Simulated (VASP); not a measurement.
## ZrO2: O into a neighbouring O vacancy

How hard is this move in ZrO2: O into a neighbouring O vacancy? Both ends are relaxed first, then a band of images between them. The start is a cell from a database of measured crystal structures.

Main program and level: VASP 6.6.1; PBEsol; plane waves and PAW (Zr_sv, O).

### Step 1. The host crystal

The structure is monoclinic, space group P2_1/c (No. 14). Conventional cell: a = 5.149 Å, b = 5.202 Å, c = 5.323 Å, α = 90.00°, β = 99.16°, γ = 90.00°. Nearest to Zr lie 7 O at 2.05 to 2.27 Å. Nearest to O lie 3 Zr at 2.05 to 2.16 Å. Nearest to O lie 4 Zr at 2.15 to 2.27 Å. Farther neighbours and most contacts between anions are not listed.

### Step 2. Relax the host

First cell and atoms are relaxed at a raised cutoff, so that later runs start from this functional's own cell.

Contents of INCAR:

```
SYSTEM = ZrO2
PREC = Normal
ENCUT = 520
EDIFF = 1E-05
NELM = 120
ISMEAR = 0
SIGMA = 0.1
LREAL = Auto
ALGO = Fast
GGA = PS
NBANDS = 60
LASPH = .TRUE.
LORBIT = 11
LWAVE = .FALSE.
LCHARG = .FALSE.
KPAR = 3
NCORE = 2
IBRION = 2
NSW = 40
ISIF = 3
EDIFFG = -0.03
POTIM = 0.4
```

Contents of POSCAR:

```
ZrO2
1.0
    5.1487000000      0.0000000000      0.0000000000
    0.0000000000      5.2023000000      0.0000000000
   -0.8477618041      0.0000000000      5.2551587544
Zr O
4 8
Direct
    0.2762000000      0.4603000000      0.7090000000
    0.7238000000      0.9603000000      0.7910000000
    0.7238000000      0.5397000000      0.2910000000
    0.2762000000      0.0397000000      0.2090000000
    0.0694000000      0.1685000000      0.8463000000
    0.9306000000      0.6685000000      0.6537000000
    0.9306000000      0.8315000000      0.1537000000
    0.0694000000      0.3315000000      0.3463000000
    0.4490000000      0.7441000000      0.9792000000
    0.5510000000      0.2441000000      0.5208000000
    0.5510000000      0.2559000000      0.0208000000
    0.4490000000      0.7559000000      0.4792000000
```

Contents of KPOINTS:

```
Automatic mesh
0
Gamma
3 3 3
0 0 0
```

PAW data sets: Zr_sv and O (PBE family, release 64).

Run with:

```bash
$ mpirun -np 6 vasp_std
```

The log of the run:

```text
[banner, memory and clock lines left out]
running    6 mpi-ranks, on    1 nodes
 distrk:  each k-point on    2 cores,    3 groups
 distr:  one band on    2 cores,    1 groups

 POSCAR found type information on POSCAR ZrO
 POSCAR found :  2 types and      12 ions
|                                                                             |
|               ----> ADVICE to this user running VASP <----                  |
|                                                                             |
|     You enforced a specific xc type in the INCAR file but a different       |
|     [... a line on the potential file left out ...]
|     I HOPE YOU KNOW WHAT YOU ARE DOING!                                     |
|                                                                             |

 LDA part: xc-table for (Slater+PW92), standard interpolation
 POSCAR, INCAR and KPOINTS ok, starting setup
 FFT: planning ... GRIDC
 FFT: planning ... GRID_SOFT
 FFT: planning ... GRID
 WAVECAR not read
 entering main loop
       N       E                     dE             d eps       ncg     rms          rms(c)
DAV:   1     0.934486442153E+03    0.93449E+03   -0.53751E+04  1200   0.163E+03
DAV:   2    -0.606536419444E+02   -0.99514E+03   -0.95777E+03  1472   0.458E+02
DAV:   3    -0.136503469148E+03   -0.75850E+02   -0.75401E+02  1632   0.121E+02
DAV:   4    -0.141950924141E+03   -0.54475E+01   -0.54423E+01  1928   0.256E+01
DAV:   5    -0.142236184256E+03   -0.28526E+00   -0.28524E+00  1552   0.429E+00    0.532E+01
RMM:   6    -0.119462294905E+03    0.22774E+02   -0.98791E+01  1218   0.334E+01    0.247E+01
RMM:   7    -0.120448933300E+03   -0.98664E+00   -0.18424E+01  1733   0.112E+01    0.107E+01
RMM:   8    -0.120414884337E+03    0.34049E-01   -0.51625E+00  1422   0.841E+00    0.483E+00
RMM:   9    -0.120159884253E+03    0.25500E+00   -0.12575E+00  1533   0.443E+00    0.124E+00
RMM:  10    -0.120265661872E+03   -0.10578E+00   -0.10872E+00  1875   0.286E+00    0.171E+00
RMM:  11    -0.120237419290E+03    0.28243E-01   -0.33279E-01  1692   0.196E+00    0.596E-01
RMM:  12    -0.120251600196E+03   -0.14181E-01   -0.14830E-01  1956   0.107E+00    0.534E-01
RMM:  13    -0.120250252969E+03    0.13472E-02   -0.58611E-02  1912   0.822E-01    0.414E-02
RMM:  14    -0.120253123829E+03   -0.28709E-02   -0.28227E-02  2034   0.413E-01    0.135E-01
RMM:  15    -0.120253994587E+03   -0.87076E-03   -0.88693E-03  2037   0.219E-01    0.172E-01
RMM:  16    -0.120254160681E+03   -0.16609E-03   -0.43317E-03  1961   0.194E-01    0.221E-01
RMM:  17    -0.120254352843E+03   -0.19216E-03   -0.19278E-03  2006   0.110E-01    0.199E-01
RMM:  18    -0.120254388967E+03   -0.36124E-04   -0.54498E-04  2002   0.737E-02    0.165E-01
RMM:  19    -0.120254345689E+03    0.43278E-04   -0.24375E-04  1797   0.510E-02    0.153E-01
RMM:  20    -0.120254330503E+03    0.15186E-04   -0.10485E-04  1696   0.400E-02    0.117E-01
RMM:  21    -0.120254287664E+03    0.42839E-04   -0.98486E-05  1845   0.447E-02    0.660E-02
RMM:  22    -0.120254280817E+03    0.68476E-05   -0.43054E-05  1097   0.249E-02
   1 F= -.12025428E+03 E0= -.12025428E+03  d E =-.120254E+03
 curvature:   0.00 expect dE= 0.000E+00 dE for cont linesearch  0.000E+00
 trial: gam= 0.00000 g(F)=  0.533E-02 g(S)=  0.192E-01 ort = 0.000E+00 (trialstep = 0.100E+01)
 search vector abs. value=  0.246E-01
 bond charge predicted
       N       E                     dE             d eps       ncg     rms          rms(c)
DAV:   1    -0.120343739249E+03   -0.89452E-01   -0.42475E+00  1440   0.119E+01    0.373E+00
RMM:   2    -0.120269057213E+03    0.74682E-01   -0.24682E-01  1390   0.252E+00    0.126E+00
RMM:   3    -0.120257311416E+03    0.11746E-01   -0.87187E-02  1419   0.142E+00    0.241E-01
RMM:   4    -0.120257672660E+03   -0.36124E-03   -0.16103E-02  1634   0.514E-01    0.135E-01
RMM:   5    -0.120258056389E+03   -0.38373E-03   -0.45261E-03  1895   0.229E-01    0.817E-02
RMM:   6    -0.120258230065E+03   -0.17368E-03   -0.11638E-03  1971   0.110E-01    0.391E-02
RMM:   7    -0.120258289926E+03   -0.59861E-04   -0.44753E-04  1904   0.640E-02    0.782E-03
RMM:   8    -0.120258312754E+03   -0.22828E-04   -0.18951E-04  1705   0.362E-02    0.509E-03
RMM:   9    -0.120258318590E+03   -0.58356E-05   -0.52340E-05  1224   0.237E-02
   2 F= -.12025832E+03 E0= -.12025832E+03  d E =-.403777E-02
[...]
3 F= -.12026122E+03 E0= -.12026122E+03  d E =-.693945E-02
[...]
4 F= -.12026573E+03 E0= -.12026573E+03  d E =-.450663E-02
[...]
WARNING in EDDRMM: call to ZHEGV failed, returncode =   6  3     23
[...]
5 F= -.12026695E+03 E0= -.12026695E+03  d E =-.572605E-02
[...]
6 F= -.12026830E+03 E0= -.12026830E+03  d E =-.135567E-02
[...]
7 F= -.12026831E+03 E0= -.12026831E+03  d E =-.136732E-02
 curvature:  -0.77 expect dE=-0.465E-03 dE for cont linesearch -0.322E-06
 trial: gam= 0.19922 g(F)=  0.476E-03 g(S)=  0.129E-03 ort = 0.422E-04 (trialstep = 0.106E+01)
 search vector abs. value=  0.790E-03
 bond charge predicted
       N       E                     dE             d eps       ncg     rms          rms(c)
DAV:   1    -0.120268510108E+03   -0.20002E-03   -0.15281E-01  1272   0.218E+00    0.108E-01
RMM:   2    -0.120268615863E+03   -0.10575E-03   -0.26843E-03  1282   0.297E-01    0.535E-02
RMM:   3    -0.120268601764E+03    0.14099E-04   -0.47095E-04  1564   0.977E-02    0.199E-02
RMM:   4    -0.120268609279E+03   -0.75153E-05   -0.11836E-04  1537   0.389E-02    0.984E-03
RMM:   5    -0.120268610393E+03   -0.11140E-05   -0.18091E-05   981   0.174E-02
   8 F= -.12026861E+03 E0= -.12026861E+03  d E =-.296756E-03
 trial-energy change:   -0.000297  1 .order   -0.000315   -0.000648    0.000018
 step:   1.0286(harm=  1.0286)  dis= 0.00151  next Energy=  -120.268629 (dE=-0.315E-03)
 reached required accuracy - stopping structural energy minimisation
```

Run time: 32 s. Hardware: 6 MPI ranks of Intel Xeon 6975P-C (Granite Rapids), shared host; peak memory 1.1 GiB.

Lines that name or quote the potential files are left out of all logs, and their timing lines are given in words.

From OUTCAR (step 2):

```text
ion  position               nearest neighbor table
   1  0.276  0.460  0.709-   5 2.05   6 2.06   9 2.15   8 2.16  10 2.17  12 2.24  11 2.27   3 3.35
                             4 3.45   4 3.45   2 3.46   2 3.46   3 3.47   3 3.58
   2  0.724  0.960  0.791-   6 2.05   5 2.06  10 2.15   7 2.16   9 2.17  11 2.24  12 2.27   4 3.35
                             3 3.45   3 3.45   1 3.46   1 3.46   4 3.47   4 3.58
   3  0.724  0.540  0.291-   7 2.05   8 2.06  11 2.15   6 2.16  12 2.17  10 2.24   9 2.27   1 3.35
                             2 3.45   2 3.45   4 3.46   4 3.46   1 3.47   1 3.58
   4  0.276  0.040  0.209-   8 2.05   7 2.06  12 2.15   5 2.16  11 2.17   9 2.24  10 2.27   2 3.35
                             1 3.45   1 3.45   3 3.46   3 3.46   2 3.47   2 3.58
   5  0.069  0.169  0.846-   1 2.05   2 2.06   4 2.16
   6  0.931  0.669  0.654-   2 2.05   1 2.06   3 2.16
   7  0.931  0.831  0.154-   3 2.05   4 2.06   2 2.16
   8  0.069  0.331  0.346-   4 2.05   3 2.06   1 2.16
   9  0.449  0.744  0.979-   1 2.15   2 2.17   4 2.24   3 2.27
  10  0.551  0.244  0.521-   2 2.15   1 2.17   3 2.24   4 2.27
  11  0.551  0.256  0.021-   3 2.15   4 2.17   2 2.24   1 2.27
  12  0.449  0.756  0.479-   4 2.15   3 2.17   1 2.24   2 2.27

  LATTYP: Found a simple monoclinic cell.
 ALAT       =     5.1487000000
 B/A-ratio  =     1.0104103949
 C/A-ratio  =     1.0338726281
 COS(beta)  =    -0.1592609202

 Subroutine GETGRP returns: Found  4 space group operations
 (whereof  2 operations were pure point group operations)

The static configuration has the point symmetry S_2 .
 The point group associated with its full space group is C_2h.

 Found     10 irreducible k-points:

   k-points           NKPTS =     10   k-points in BZ     NKDIM =     10   number of bands    NBANDS=     60

   dimension x,y,z NGX =    30 NGY =   30 NGZ =   30
   dimension x,y,z NGXF=    60 NGYF=   60 NGZF=   60

   ENCUT  =  520.0 eV  38.22 Ry    6.18 a.u.   9.57  9.67  9.90*2*pi/ulx,y,z

   NELECT =      96.0000    total number of electrons

 k-points in reciprocal lattice and weights: Automatic mesh
   0.00000000  0.00000000  0.00000000       0.037
   0.33333333  0.00000000  0.00000000       0.074
   0.00000000  0.33333333  0.00000000       0.074
   0.33333333  0.33333333  0.00000000       0.148
   0.00000000  0.00000000  0.33333333       0.074
   0.33333333  0.00000000  0.33333333       0.074
  -0.33333333  0.00000000  0.33333333       0.074
   0.00000000  0.33333333  0.33333333       0.148
   0.33333333  0.33333333  0.33333333       0.148
  -0.33333333  0.33333333  0.33333333       0.148

 average (electrostatic) potential at core
       1 -76.2374       2 -76.2374       3 -76.2374       4 -76.2374       5 -67.4086
       6 -67.4086       7 -67.4086       8 -67.4086       9 -67.7968      10 -67.7968
      11 -67.7968      12 -67.7968

 E-fermi :   6.3387

 k-point     1 :       0.0000    0.0000    0.0000
  band No.  band energies     occupation
    ...
     44       4.9720      2.00000
     45       5.1879      2.00000
     46       5.2734      2.00000
     47       5.6263      2.00000
     48       5.8165      2.00000
     49       9.8089      0.00000
     50      10.1567      0.00000
     51      10.4679      0.00000
     52      10.7523      0.00000
     53      10.8113      0.00000
    ...

 k-point     2 :       0.3333    0.0000    0.0000
  band No.  band energies     occupation
    ...
     44       4.9502      2.00000
     45       5.1028      2.00000
     46       5.2343      2.00000
     47       5.3560      2.00000
     48       5.7595      2.00000
     49       9.5553      0.00000
     50      10.1906      0.00000
     51      10.4396      0.00000
     52      10.4568      0.00000
     53      11.0833      0.00000
    ...

 k-point     3 :       0.0000    0.3333    0.0000
  band No.  band energies     occupation
    ...
     44       4.8816      2.00000
     45       4.8930      2.00000
     46       5.0899      2.00000
     47       5.4614      2.00000
     48       5.5060      2.00000
     49      10.2663      0.00000
     50      10.3923      0.00000
     51      10.4985      0.00000
     52      10.6824      0.00000
     53      10.8193      0.00000
    ...

  Total        0.0332034      0.0144906      0.0176532      0.0000000      0.0000000     -0.0481508
  in kB        0.3800252      0.1658504      0.2020469      0.0000000      0.0000000     -0.5511032
  external PRESSURE =       0.2493075 kB  Pullay stress =       0.0000000 kB

  energy-cutoff  :      520.00
  volume of cell :      139.98
      direct lattice vectors                 reciprocal lattice vectors
     5.134474136  0.000000000 -0.020319085     0.194889452  0.000000000  0.032228305
     0.000000000  5.208672089  0.000000000     0.000000000  0.191987513  0.000000000
    -0.866146944  0.000000000  5.237722010     0.000756049  0.000000000  0.191047720

 POSITION                                       TOTAL-FORCE (eV/Angst)
 -----------------------------------------------------------------------------------
      0.80778      2.37868      3.71207         0.002350      0.007146     -0.008800
      3.02748      4.98302      4.12419        -0.002350      0.007146      0.008800
      3.46055      2.82999      1.50533        -0.002350     -0.007146      0.008800
      1.24085      0.22565      1.09321         0.002350     -0.007146     -0.008800
     -0.38406      0.87501      4.42561         0.008712     -0.005460     -0.008746
      4.21931      3.47934      3.41065        -0.008712     -0.005460      0.008746
      4.65239      4.33366      0.79179        -0.008712      0.005460      0.008746
      0.04901      1.72933      1.80675         0.008712      0.005460     -0.008746
      1.45775      3.86906      5.11838        -0.001601      0.000073     -0.001424
      2.37751      1.26472      2.71788         0.001601      0.000073      0.001424
      2.81058      1.33961      0.09902         0.001601     -0.000073      0.001424
      1.89082      3.94395      2.49952        -0.001601     -0.000073     -0.001424
 -----------------------------------------------------------------------------------
    total drift:                                0.000000      0.000000     -0.000000

  FREE ENERGIE OF THE ION-ELECTRON SYSTEM (eV)
  ---------------------------------------------------
  free  energy   TOTEN  =      -120.2686103929 eV

  energy  without entropy=     -120.2686103929  energy(sigma->0) =     -120.26861039

 reached required accuracy - stopping structural energy minimisation

 total charge
# of ion       s       p       d       tot
------------------------------------------
    1        2.186   6.062   1.423   9.671
    2        2.186   6.062   1.423   9.671
    3        2.186   6.062   1.423   9.671
    4        2.186   6.062   1.423   9.671
    5        1.562   3.516   0.000   5.078
    6        1.562   3.516   0.000   5.078
    7        1.562   3.516   0.000   5.078
    8        1.562   3.516   0.000   5.078
    9        1.556   3.511   0.000   5.067
   10        1.556   3.511   0.000   5.067
   11        1.556   3.511   0.000   5.067
   12        1.556   3.511   0.000   5.067
--------------------------------------------------
tot         21.214  52.357   5.691  79.263

[... 3 further parts left out ...]
```

CONTCAR:

```
ZrO2
   1.00000000000000
     5.1344741356296737    0.0000000000000000   -0.0203190852571057
     0.0000000000000000    5.2086720886812925    0.0000000000000000
    -0.8661469435969672    0.0000000000000000    5.2377220097050214
  Zr              O
     4     8
Direct
     0.2770611089520819    0.4566776373286606    0.7097937731388599
     0.7229388910479180    0.9566776373286608    0.7902062268611401
     0.7229388910479180    0.5433223626713392    0.2902062268611400
     0.2770611089520819    0.0433223626713394    0.2097937731388601
     0.0677808730442471    0.1679907917260264    0.8452129990427244
     0.9322191269557529    0.6679907917260266    0.6547870009572756
     0.9322191269557529    0.8320092082739734    0.1547870009572756
     0.0677808730442471    0.3320092082739736    0.3452129990427245
     0.4490562846140277    0.7428113638548489    0.9789568072862573
     0.5509437153859723    0.2428113638548490    0.5210431927137427
     0.5509437153859723    0.2571886361451509    0.0210431927137426
     0.4490562846140277    0.7571886361451511    0.4789568072862574
```

The gap is read on the k-mesh alone, so it is an upper bound where the band edges lie off the mesh. The PAW data sets were made with PBE, which is usual practice but a small mismatch for other functionals. The run keeps the 4 symmetry operations of its start, so it cannot find a distortion of lower symmetry.

The steps of the relaxation:

```tsv
step	energy less that of the first step (eV)	largest force (eV/Å)	pressure (GPa)	volume (Å³)
1	0.0000	0.1473	-1.48	140.76
2	-0.0040	0.1251	1.74	139.00
3	-0.0069	0.1313	0.50	139.71
4	-0.0114	0.0888	0.22	139.84
5	-0.0127	0.1183	0.01	139.95
6	-0.0140	0.0464	-0.01	140.02
7	-0.0140	0.0395	-0.04	140.02
8	-0.0143	0.0135	0.02	139.98
```

```tsv
cell as run	before	after	change
a (Å)	5.149	5.135	-0.3 %
b (Å)	5.202	5.209	+0.1 %
c (Å)	5.323	5.309	-0.3 %
β (°)	99.16	99.62	+0.5 %
volume (Å³/atom)	11.73	11.67	-0.6 %
```

The atoms that moved most (Å, as changes of fractional coordinates times the final cell):

```tsv
atom	dx	dy	dz	length
Zr2	-0.004	-0.019	-0.004	0.020
Zr3	-0.004	0.019	-0.004	0.020
Zr4	0.004	0.019	0.004	0.020
Zr1	0.004	-0.019	0.004	0.020
O6	0.007	-0.003	0.006	0.010
O7	0.007	0.003	0.006	0.010
O5	-0.007	-0.003	-0.006	0.010
O8	-0.007	0.003	-0.006	0.010
```

The relaxed structure:

```xyz
12
Lattice="5.1345 0.0000 -0.0203 0.0000 5.2087 0.0000 -0.8661 0.0000 5.2377" Properties=species:S:1:pos:R:3 pbc="T T T"
Zr    0.8078    2.3787    3.7121
Zr    3.0275    4.9830    4.1242
Zr    3.4605    2.8300    1.5053
Zr    1.2409    0.2257    1.0932
O    -0.3841    0.8750    4.4256
O     4.2193    3.4793    3.4107
O     4.6524    4.3337    0.7918
O     0.0490    1.7293    1.8068
O     1.4577    3.8691    5.1184
O     2.3775    1.2647    2.7179
O     2.8106    1.3396    0.0990
O     1.8908    3.9439    2.4995
```

A gap read on the k-mesh alone can miss the band edges.

This step gave:

* electronic cycles: 65
* electrons: 96
* free energy (TOTEN): -120.2686 eV
* Fermi energy: 6.339 eV
* metallic: no
* gap on the k-mesh: 3.713 eV
* least direct gap on the k-mesh: 3.796 eV

The run ended after 8 ionic steps, 0.014 eV below its first step, once forces and stress met EDIFFG = -0.03.

[end of part 1 of 7]

[Lines on the potential files, build, host, timing and source positions are cut from VASP's logs without a mark.]

[Logs are printed without paths, hosts, clocks, repeated set-up lines and the standing remarks that a program may print on its own settings, such as how far it seeks lower states.]

[Hosts, paths, dates, database ids (printed as entryN), source tags and the programs' standing remarks are cut or masked in the printed files.]

[Runs that stopped without an error message from VASP are left out.]
